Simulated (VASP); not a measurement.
**TaRu: work function with revPBE**

TaRu, a slab with vacuum:

```
Ta Ru
1.0
     3.18700    0.00000    0.00000
     0.00000    3.18700    0.00000
     0.00000    0.00000   26.15450
Ta Ru
4 4
Direct
  0.50000 0.50000 0.28676
  0.50000 0.50000 0.40861
  0.50000 0.50000 0.53046
  0.50000 0.50000 0.65232
  0.00000 0.00000 0.34768
  0.00000 0.00000 0.46954
  0.00000 0.00000 0.59139
  0.00000 0.00000 0.71324
```

```yaml
Program: VASP 6.6.1
Task: work function
Functional: revPBE
Potentials_or_basis: VASP PAW PBE potentials, release 64 (Ta_pv, Ru_pv)
Cutoff: 520 eV
k_mesh: 6 × 6 × 1
Occupations: fermi-dirac, width 0.05 eV
Spin: no spin polarisation
Dipole_correction: yes
Further_INCAR_settings: ALGO = Fast; EDIFF = 1e-06
```

| Quantity | Value |
| --- | --- |
| Largest force | 2.714 eV/Å |
| Band gap on the k mesh | none (metal or under the smearing width) |
| Work function of the upper face | 3.90 eV |
| Work function of the lower face | 4.47 eV |

Forces in eV/Å, atoms in the order of the input:
```
Ta   0.000  0.000  0.649
Ta   0.000  0.000 -0.411
Ta   0.000  0.000  0.121
Ta   0.000  0.000  2.714
Ru   0.000  0.000 -0.203
Ru   0.000  0.000 -0.186
Ru   0.000  0.000 -0.043
Ru   0.000  0.000 -2.642
```

Levels at points of the mesh, in eV from the Fermi level:
| k point | band 48 | band 49 | band 50 | band 51 | band 52 | band 53 |
| --- | --- | --- | --- | --- | --- | --- |
| (0.00, 0.00, 0.00) | -1.12 | -0.82 | -0.38 | -0.36 | -0.09 | 0.17 |
| (0.50, 0.00, 0.00) | -0.64 | -0.43 | -0.38 | -0.04 | 0.02 | 0.35 |
| (0.50, 0.50, 0.00) | -0.28 | -0.17 | -0.13 | 0.09 | 0.20 | 0.36 |

It took 5.5 min on 1 thread of AMD EPYC 9R45 96-Core Processor (Zen 5), on a shared host, peak memory 0.37 GiB.

Caveat: the PAW data sets were made with another functional, which shifts forces and pressure a little. The run has no spin-orbit coupling, so splittings on Ta are missing.
